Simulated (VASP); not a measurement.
Wanted: the native input for a VASP 6.6.1 run.

```
Task                   : single point
Functional             : LDA
Potentials or basis    : VASP PAW LDA potentials, release 64 (Ba_sv, Al, Si, H)
Cutoff                 : 520 eV
k mesh                 : 9 × 9 × 6
Occupations            : gaussian, width 0.05 eV
Spin                   : no spin polarisation
Dipole correction      : no
Further INCAR settings : ALGO = Normal; EDIFF = 1e-06; NBANDS = 17
```

The structure of BaAlSiH lies in POSCAR:

```
BaAlSiH
1.0
    3.6840933923      0.0000000000      0.0000000000
   -1.8420466962      3.1905184677      0.0000000000
    0.0000000000      0.0000000000      5.2625520000
Ba Al Si H
1 1 1 1
Direct
    1.0000000000      0.0000000000      0.0004360000
    0.6666666667      0.3333333333      0.4652480000
    0.3333333333      0.6666666667      0.5423070000
    0.6666666667      0.3333333333      0.1349100000
```

The cell comes from a database or a generator and needn't be the stable form of this composition.

The cell isn't the ideal one: strain -0.1500 x Voigt [1, 1, 0, 0, 0, 0], atoms carried along.

These files were run (other wordings do the same):

INCAR

```
PREC = Accurate ; ENCUT = 520
EDIFF = 1E-6 ; ISMEAR = 0
SIGMA = 0.05 ; LREAL = False
LASPH = True ; NELM = 100
ALGO = Normal ; ISIF = 2
LWAVE = False ; LCHARG = False
NBANDS = 17
```

KPOINTS

```
Automatic mesh
0
Gamma
  9 9 6
```

Potentials or basis: VASP PAW LDA potentials, release 64 (Ba_sv, Al, Si, H).

The run is started by

```bash
$ cat potpaw_LDA.64/Ba_sv/POTCAR potpaw_LDA.64/Al/POTCAR potpaw_LDA.64/Si/POTCAR potpaw_LDA.64/H/POTCAR > POTCAR
$ mpirun -np 1 vasp_std > vasp.out
```

Results of the run:

- Pressure: 32.8 GPa
- Largest force: 0.921 eV/Å
- Band gap on the k mesh: none (metal or under the smearing width)

Caveat: so large a pressure means that the cell lies far from this level's equilibrium, or that cutoff or potentials fall short.

Wall time 39 s on 1 thread of Intel(R) Xeon(R) Platinum 8488C (Sapphire Rapids), on a shared host, peak memory 0.21 GiB.
